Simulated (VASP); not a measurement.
# In2Bi (P6_3/mmc) in VASP: notebook

In2Bi is run at these levels: r2SCAN; tasks: single point.

Program: VASP 6.6.1. These are calculated values, not measurements. Logs are shortened: lines on timing, memory, paths and dates and some standing lists are left out, and cuts for length are marked.

## Step 1: The cell of the first run

The structure is hexagonal, space group P6_3/mmc (No. 194). Conventional cell: a = 5.620 Å, b = 5.620 Å, c = 6.614 Å, α = 90.00°, β = 90.00°, γ = 120.00°. Within 4.3 Å of In (site symmetry -3m) lie 8 In at 3.31 to 3.64 Å and 6 Bi at 3.64 Å. In (site symmetry -6m2) has 5 Bi at 3.24 to 3.31 Å and 6 In at 3.64 Å within 4.3 Å. Within 4.3 Å of Bi (site symmetry -6m2) lie 11 In at 3.24 to 3.64 Å.

## Step 2: Single point, r2SCAN

File POSCAR:

```
In2Bi
1.0
    5.6204457176      0.0000000000      0.0000000000
   -2.8102228588      4.8674487721      0.0000000000
    0.0000000000      0.0000000000      6.6144162800
In Bi
4 2
Direct
    0.0000000000      0.0000000000      0.0000000000
    0.0000000000      0.0000000000      0.5000000000
    0.3333333333      0.6666666667      0.7500000000
    0.6666666667      0.3333333333      0.2500000000
    0.3333333333      0.6666666667      0.2500000000
    0.6666666667      0.3333333333      0.7500000000
```

File INCAR.step1:

```
SYSTEM = In2Bi
PREC = Accurate
ENCUT = 550
ISMEAR = -1
SIGMA = 0.1
LREAL = .False.
LASPH = .True.
NELM = 120
NBANDS = 50
GGA = PE
ALGO = Normal
EDIFF = 1E-5
LWAVE = .True.
LCHARG = .False.
GGA_COMPAT = .False.
```

File INCAR.step2:

```
SYSTEM = In2Bi
PREC = Accurate
ENCUT = 550
EDIFF = 1E-6
ISMEAR = -1
SIGMA = 0.1
LREAL = .False.
LASPH = .True.
NELM = 120
ALGO = Normal
ISIF = 2
LWAVE = .False.
LCHARG = .True.
METAGGA = R2SCAN
LMIXTAU = .True.
LELF = .True.
LVHAR = .True.
NBANDS = 50
ISTART = 1
GGA_COMPAT = .False.
```

File KPOINTS:

```
Automatic mesh
0
Gamma
  7 7 5
  0 0 0
```

Potentials or basis: VASP PAW PBE potentials, release 64 (In_d, Bi_d).

Run with:

```
$ cat potpaw_PBE.64/In_d/POTCAR potpaw_PBE.64/Bi_d/POTCAR > POTCAR
$ cp INCAR.step1 INCAR
$ mpirun -np 1 vasp_std > vasp.out
$ cp INCAR.step2 INCAR
$ mpirun -np 1 vasp_std > vasp.out
```

OUTCAR:

```text
SYSTEM = In2Bi
   PREC = Accurate
   ENCUT = 550
   EDIFF = 1E-6
   ISMEAR = -1
   LREAL = .False.
   LASPH = .True.
   NELM = 120
   ISIF = 2
   METAGGA = R2SCAN
   ISTART = 1

 ion  position               nearest neighbor table
   1  0.000  0.000  0.000-   2 3.31   2 3.31   4 3.64   5 3.64   6 3.64   3 3.64   4 3.64   6 3.64
                             3 3.64   5 3.64   4 3.64   6 3.64   3 3.64   5 3.64
   2  0.000  0.000  0.500-   1 3.31   1 3.31   4 3.64   5 3.64   6 3.64   3 3.64   4 3.64   6 3.64
                             3 3.64   5 3.64   4 3.64   6 3.64   3 3.64   5 3.64
   3  0.333  0.667  0.750-   6 3.24   6 3.24   6 3.24   5 3.31   5 3.31   1 3.64   2 3.64   2 3.64
                             1 3.64   2 3.64   1 3.64
   4  0.667  0.333  0.250-   5 3.24   5 3.24   5 3.24   6 3.31   6 3.31   1 3.64   2 3.64   1 3.64
                             2 3.64   1 3.64   2 3.64
   5  0.333  0.667  0.250-   4 3.24   4 3.24   4 3.24   3 3.31   3 3.31   1 3.64   2 3.64   2 3.64
                             1 3.64   2 3.64   1 3.64
   6  0.667  0.333  0.750-   3 3.24   3 3.24   3 3.24   4 3.31   4 3.31   1 3.64   2 3.64   1 3.64
                             2 3.64   1 3.64   2 3.64

  LATTYP: Found a hexagonal cell.
 ALAT       =     5.6204457176
 C/A-ratio  =     1.1768490636

  Lattice vectors:

 A1 = (   5.6204457176,   0.0000000000,   0.0000000000)
 A2 = (  -2.8102228588,   4.8674487721,   0.0000000000)
 A3 = (   0.0000000000,   0.0000000000,   6.6144162800)

Analysis of symmetry for initial positions (statically):
=====================================================================
 Subroutine PRICEL returns:
 Original cell was already a primitive cell.

 Routine SETGRP: Setting up the symmetry group for a
 hexagonal supercell.

 Subroutine GETGRP returns: Found 24 space group operations
 (whereof 12 operations were pure point group operations)
 out of a pool of 24 trial point group operations.

The static configuration has the point symmetry D_3d.
 The point group associated with its full space group is D_6h.

Analysis of symmetry for dynamics (positions and initial velocities):
=====================================================================
 Subroutine PRICEL returns:
 Original cell was already a primitive cell.

 Routine SETGRP: Setting up the symmetry group for a
 hexagonal supercell.

 Subroutine GETGRP returns: Found 24 space group operations
 (whereof 12 operations were pure point group operations)
 out of a pool of 24 trial point group operations.

The dynamic configuration has the point symmetry D_3d.
 The point group associated with its full space group is D_6h.

 Subroutine INISYM returns: Found 24 space group operations
 (whereof 12 operations are pure point group operations),
 and found     1 'primitive' translations

----------------------------------------------------------------------------------------

                                     Primitive cell

  volume of cell :     180.9521

  direct lattice vectors                    reciprocal lattice vectors
     5.620445718  0.000000000  0.000000000     0.177921832  0.102723218  0.000000000
    -2.810222859  4.867448772  0.000000000     0.000000000  0.205446435  0.000000000
     0.000000000  0.000000000  6.614416280     0.000000000  0.000000000  0.151184921

  length of vectors
     5.620445718  5.620445718  6.614416280     0.205446435  0.205446435  0.151184921

  position of ions in fractional coordinates (direct lattice)
     0.000000000  0.000000000  0.000000000
     0.000000000  0.000000000  0.500000000
     0.333333333  0.666666667  0.750000000
     0.666666667  0.333333333  0.250000000
     0.333333333  0.666666667  0.250000000
     0.666666667  0.333333333  0.750000000

  ion indices of the primitive-cell ions
   primitive index   ion index
                 1           1
                 2           2
                 3           3
                 4           4
                 5           5
                 6           6

----------------------------------------------------------------------------------------

 KPOINTS: Automatic mesh

Automatic generation of k-mesh.
 Grid dimensions read from file:
 generate k-points for:    7    7    5

 Generating k-lattice:

  Cartesian coordinates                     Fractional coordinates (reciprocal lattice)
     0.025417405  0.014674745  0.000000000     0.142857143  0.000000000  0.000000000
     0.000000000  0.029349491  0.000000000     0.000000000  0.142857143  0.000000000
     0.000000000  0.000000000  0.030236984     0.000000000  0.000000000  0.200000000

  Length of vectors
     0.029349491  0.029349491  0.030236984

  Shift w.r.t. Gamma in fractional coordinates (k-lattice)
     0.000000000  0.000000000  0.000000000

 Subroutine IBZKPT returns following result:
 ===========================================

 Found     24 irreducible k-points:

 Following reciprocal coordinates:
            Coordinates               Weight
  0.000000  0.000000  0.000000      1.000000
  0.142857 -0.000000  0.000000      6.000000
  0.285714 -0.000000  0.000000      6.000000
  0.428571  0.000000  0.000000      6.000000
  0.142857  0.142857  0.000000      6.000000
  0.285714  0.142857  0.000000     12.000000
[... 16 lines left out ...]
  0.428571  0.142857  0.400000     12.000000
  0.285714  0.285714  0.400000     12.000000
   k-points           NKPTS =     24   k-points in BZ     NKDIM =     24   number of bands    NBANDS=     50
   number of dos      NEDOS =    301   number of ions     NIONS =      6
   total plane-waves  NPLWV = 124416
   dimension x,y,z NGX =    48 NGY =   48 NGZ =   54
   dimension x,y,z NGXF=    96 NGYF=   96 NGZF=  108
   ions per type =               4   2
   NGX,Y,Z   is equivalent  to a cutoff of  14.20, 14.20, 13.57 a.u.
   NGXF,Y,Z  is equivalent  to a cutoff of  28.40, 28.40, 27.14 a.u.
 SYSTEM =  In2Bi
   PREC   = accura    normal or accurate (medium, high low for compatibility)
   ISTART =      1    job   : 0-new  1-cont  2-samecut
   ICHARG =      0    charge: 1-file 2-atom 10-const
   ISPIN  =      1    spin polarized calculation?
   LNONCOLLINEAR =      F non collinear calculations
   LSORBIT =      F    spin-orbit coupling
   LASPH  =      T    aspherical Exc in radial PAW
   ENCUT  =  550.0 eV  40.42 Ry    6.36 a.u.  10.75 10.75 12.65*2*pi/ulx,y,z
   NELM   =    120;   NELMIN=  2; NELMDL=  0     # of ELM steps
   EDIFF  = 0.1E-05   stopping-criterion for ELM
   LREAL  =      F    real-space projection
   EDIFFG = 0.1E-04   stopping-criterion for IOM
   NSW    =      0    number of steps for IOM
   IBRION =     -1    ionic relax: 0-MD 1-quasi-New 2-CG
   NFREE  =      0    steps in history (QN), initial steepest desc. (CG)
   ISIF   =      2    stress and relaxation
   ISYM   =      2    0-nonsym 1-usesym 2-fastsym
   POTIM  = 0.5000    time-step for ionic-motion
   TEBEG  =    0.0;   TEEND  =   0.0 temperature during run
   PSTRESS=    0.0 pullay stress
   NELECT =      82.0000    total number of electrons
   NUPDOWN=      -1.0000    fix difference up-down
   EMIN   =  10.00;   EMAX   =-10.00  energy-range for DOS
   EFERMI =   0.00;   METHOD = LEGACY
   ISMEAR =    -1;   SIGMA  =   0.10  broadening in eV -4-tet -1-fermi 0-gaus
   EFERMI_NEDOS =   21; number of points for ismear=-14 and -15
   IALGO  =     38    algorithm
   IMIX   =      4    mixing-type and parameters
     AMIX     =   0.40;   BMIX     =  1.00
     AMIX_MAG =   1.60;   BMIX_MAG =  1.00
  volume/ion in A,a.u.               =      30.16       203.52
  Fermi-wavevector in a.u.,A,eV,Ry     =   1.257452  2.376241 21.513349  1.581187
  Thomas-Fermi vector in A             =   2.391111
   LORBIT       =      0    0 simple, 1 ext, 2 COOP (PROOUT), +10 PAW based schemes
   METAGGA = R2SCAN    functional components
   LHFCALC =     F    Hartree Fock is set to
   AEXX    =    0.0000 exact exchange contribution
   IVDW    =     0    specifies the selected vdW correction
   LEPSILON=     F    determine dielectric tensor
   LRPA    =     F    only Hartree local field effects (RPA)
 non-spin polarized calculation
  energy-cutoff  :      550.00
  volume of cell :      180.95
 maximum number of plane-waves:      5341
 NGX is ok and might be reduce to    48
   NGX = 21   NGY = 21   NGZ = 25

 number of electron      82.0000001 magnetization

 Free energy of the ion-electron system (eV)
  ---------------------------------------------------
  ext. energy  EPLUGINS =         0.00000000
  ---------------------------------------------------
  free energy    TOTEN  =      -207.16802211 eV

  energy without entropy =     -207.06095293  energy(sigma->0) =     -207.11448752

 E-fermi :   6.6459     XC(G=0): -10.5660

 val. band max:        6.6349967836   @ k =   0.1429   0.1429   0.0000
 cond. band min:       6.6649321359   @ k =   0.0000   0.0000   0.0000
 fundamental gap:      0.0299353523
 Fermi energy:         6.6459477301

 k-point     1 :       0.0000    0.0000    0.0000
  band No.  band energies     occupation
      1     -16.5848      2.00000
      2     -16.5848      2.00000
      3     -16.5845      2.00000
      4     -16.5845      2.00000
      5     -16.5678      2.00000
      6     -16.5646      2.00000
[... 42 lines left out ...]
     49       9.4516      0.00000
     50      11.1803      0.00000

 k-point     2 :       0.1429   -0.0000    0.0000
  band No.  band energies     occupation
      1     -16.5853      2.00000
      2     -16.5851      2.00000
      3     -16.5844      2.00000
      4     -16.5841      2.00000
      5     -16.5674      2.00000
      6     -16.5646      2.00000
[... 42 lines left out ...]
     49      10.3492      0.00000
     50      11.2773      0.00000

 k-point     3 :       0.2857   -0.0000    0.0000
  band No.  band energies     occupation
      1     -16.5862      2.00000
      2     -16.5852      2.00000
      3     -16.5844      2.00000
      4     -16.5836      2.00000
      5     -16.5666      2.00000
      6     -16.5645      2.00000
[... 42 lines left out ...]
     49      11.4910      0.00000
     50      11.7396      0.00000

 k-point     4 :       0.4286    0.0000    0.0000
  band No.  band energies     occupation
      1     -16.5869      2.00000
      2     -16.5853      2.00000
      3     -16.5845      2.00000
      4     -16.5833      2.00000
      5     -16.5659      2.00000
      6     -16.5646      2.00000
[... 999 lines left out ...]
 k-point    23 :       0.4286    0.1429    0.4000
  band No.  band energies     occupation
      1     -16.5858      2.00000
      2     -16.5850      2.00000
      3     -16.5848      2.00000
      4     -16.5843      2.00000
      5     -16.5644      2.00000
      6     -16.5643      2.00000
[... 42 lines left out ...]
     49      10.9516      0.00000
     50      11.2234      0.00000

 k-point    24 :       0.2857    0.2857    0.4000
  band No.  band energies     occupation
      1     -16.5857      2.00000
      2     -16.5850      2.00000
      3     -16.5847      2.00000
      4     -16.5845      2.00000
      5     -16.5644      2.00000
      6     -16.5643      2.00000
[... 42 lines left out ...]
     49      11.5171      0.00000
     50      11.7014      0.00000

------------------------ aborting loop because EDIFF is reached ----------------------------------------

  FORCE on cell =-STRESS in cart. coord.  units (eV):
  Direction    XX          YY          ZZ          XY          YZ          ZX
  --------------------------------------------------------------------------------------
  -------------------------------------------------------------------------------------
  Total       -1.7126624     -1.7126624     -1.5728211     -0.0000000      0.0000000      0.0000000
  in kB      -15.1641709    -15.1641709    -13.9259951     -0.0000000      0.0000000      0.0000000
  external PRESSURE =     -14.7514456 kB  Pullay stress =       0.0000000 kB

 VOLUME and BASIS-vectors are now :
 -----------------------------------------------------------------------------
  energy-cutoff  :      550.00
  volume of cell :      180.95
      direct lattice vectors                 reciprocal lattice vectors
     5.620445718  0.000000000  0.000000000     0.177921832  0.102723218  0.000000000
    -2.810222859  4.867448772  0.000000000     0.000000000  0.205446435  0.000000000
     0.000000000  0.000000000  6.614416280     0.000000000  0.000000000  0.151184921

 POSITION                                       TOTAL-FORCE (eV/Angst)
 -----------------------------------------------------------------------------------
      0.00000      0.00000      0.00000        -0.000000      0.000000      0.000000
      0.00000      0.00000      3.30721        -0.000000      0.000000      0.000000
     -0.00000      3.24497      4.96081         0.000000     -0.000000      0.000000
      2.81022      1.62248      1.65360        -0.000000      0.000000      0.000000
     -0.00000      3.24497      1.65360        -0.000000      0.000000      0.000000
      2.81022      1.62248      4.96081         0.000000     -0.000000      0.000000
 -----------------------------------------------------------------------------------
    total drift:                               -0.000000      0.000000     -0.000000

  FREE ENERGIE OF THE ION-ELECTRON SYSTEM (eV)
  ---------------------------------------------------
  free  energy   TOTEN  =      -207.1680221091 eV

  energy  without entropy=     -207.0609529302  energy(sigma->0) =     -207.11448752
```

It took 15 min on 1 thread of AMD EPYC 9755, shared host; peak memory 0.44 GiB.

Results:

```yaml
Free_energy: -207.1680 eV
Pressure: -1.5 GPa
Band_gap_on_the_k_mesh: zero (bands 41 and 42 overlap by 1.69 eV)
```

Levels at points of the mesh, in eV from the Fermi level:
| k point | band 39 | band 40 | band 41 | band 42 | band 43 | band 44 |
| --- | --- | --- | --- | --- | --- | --- |
| (0.00, 0.00, 0.00) | -1.69 | -1.69 | -0.71 | -0.19 | 0.02 | 0.02 |

Caveat: the PAW data sets were made with another functional, which shifts forces and pressure a little; spin-orbit coupling is left out, which moves the levels of the heavy elements.

## Step 3: Single point, r2SCAN

This run uses another cell than the first one, of 30.74 Å³/atom.

POSCAR, as its differences from that of step 2:

```diff
@@ -2,5 +2,5 @@
 1.0
-    5.6204457176      0.0000000000      0.0000000000
-   -2.8102228588      4.8674487721      0.0000000000
-    0.0000000000      0.0000000000      6.6144162800
+    5.6562457022      0.0000000000      0.0000000000
+   -2.8281228511      4.8984524681      0.0000000000
+    0.0000000000      0.0000000000      6.6565474500
 In Bi
```

File INCAR.step1:

```
SYSTEM = In2Bi
PREC     = Accurate       ! precision mode
ENCUT    = 550            ! plane-wave cutoff, eV
ISMEAR   = -1             ! smearing method
SIGMA    = 0.1            ! smearing width, eV
LREAL    = .False.        ! projectors in reciprocal space
LASPH    = .True.         ! aspherical terms in the spheres
NELM     = 120            ! most SCF steps
NBANDS   = 50             ! bands
GGA      = PE             ! functional
ALGO     = Normal         ! electronic algorithm
EDIFF    = 1E-5           ! SCF threshold, eV
LWAVE    = .True.         ! write WAVECAR
LCHARG   = .False.        ! write CHGCAR
GGA_COMPAT= .False.
```

File INCAR.step2:

```
SYSTEM = In2Bi
PREC     = Accurate       ! precision mode
ENCUT    = 550            ! plane-wave cutoff, eV
EDIFF    = 1E-6           ! SCF threshold, eV
ISMEAR   = -1             ! smearing method
SIGMA    = 0.1            ! smearing width, eV
LREAL    = .False.        ! projectors in reciprocal space
LASPH    = .True.         ! aspherical terms in the spheres
NELM     = 120            ! most SCF steps
ALGO     = Normal         ! electronic algorithm
ISIF     = 2              ! what is computed and relaxed
LWAVE    = .False.        ! write WAVECAR
LCHARG   = .True.         ! write CHGCAR
METAGGA  = R2SCAN         ! meta-GGA
LMIXTAU  = .True.       
LELF     = .True.         ! ELF
LVHAR    = .True.       
NBANDS   = 50             ! bands
ISTART   = 1            
GGA_COMPAT= .False.
```

File KPOINTS:

```
regular mesh
0
Gamma
  7 7 5
  0 0 0
```

Potentials or basis: VASP PAW PBE potentials, release 64 (In_d, Bi_d).

Run with:

```
$ cat potpaw_PBE.64/In_d/POTCAR potpaw_PBE.64/Bi_d/POTCAR > POTCAR
$ cp INCAR.step1 INCAR
$ mpirun -np 1 vasp_std > vasp.out
$ cp INCAR.step2 INCAR
$ mpirun -np 1 vasp_std > vasp.out
```

Run time: 15 min. Hardware: 1 thread of AMD EPYC 9755, shared host; peak memory 0.43 GiB.

Results (log left out):

```yaml
Free_energy: -207.1309 eV
Pressure: -2.1 GPa
Band_gap_on_the_k_mesh: zero (bands 41 and 42 overlap by 1.67 eV)
```

Stress tensor (GPa, compression positive):
```
-2.15  0.00  0.00
 0.00 -2.15  0.00
 0.00  0.00 -1.97
```

Levels at points of the mesh, in eV from the Fermi level:
```
           k point  band 39  band 40  band 41  band 42  band 43  band 44
(0.00, 0.00, 0.00)    -1.63    -1.63    -0.68    -0.25     0.04     0.04
```

Caveat: the PAW data sets were made with another functional, which shifts forces and pressure a little; spin-orbit coupling is left out, which moves the levels of the heavy elements.

The gap in the log of VASP goes by the Fermi energy; the results here count the filled bands.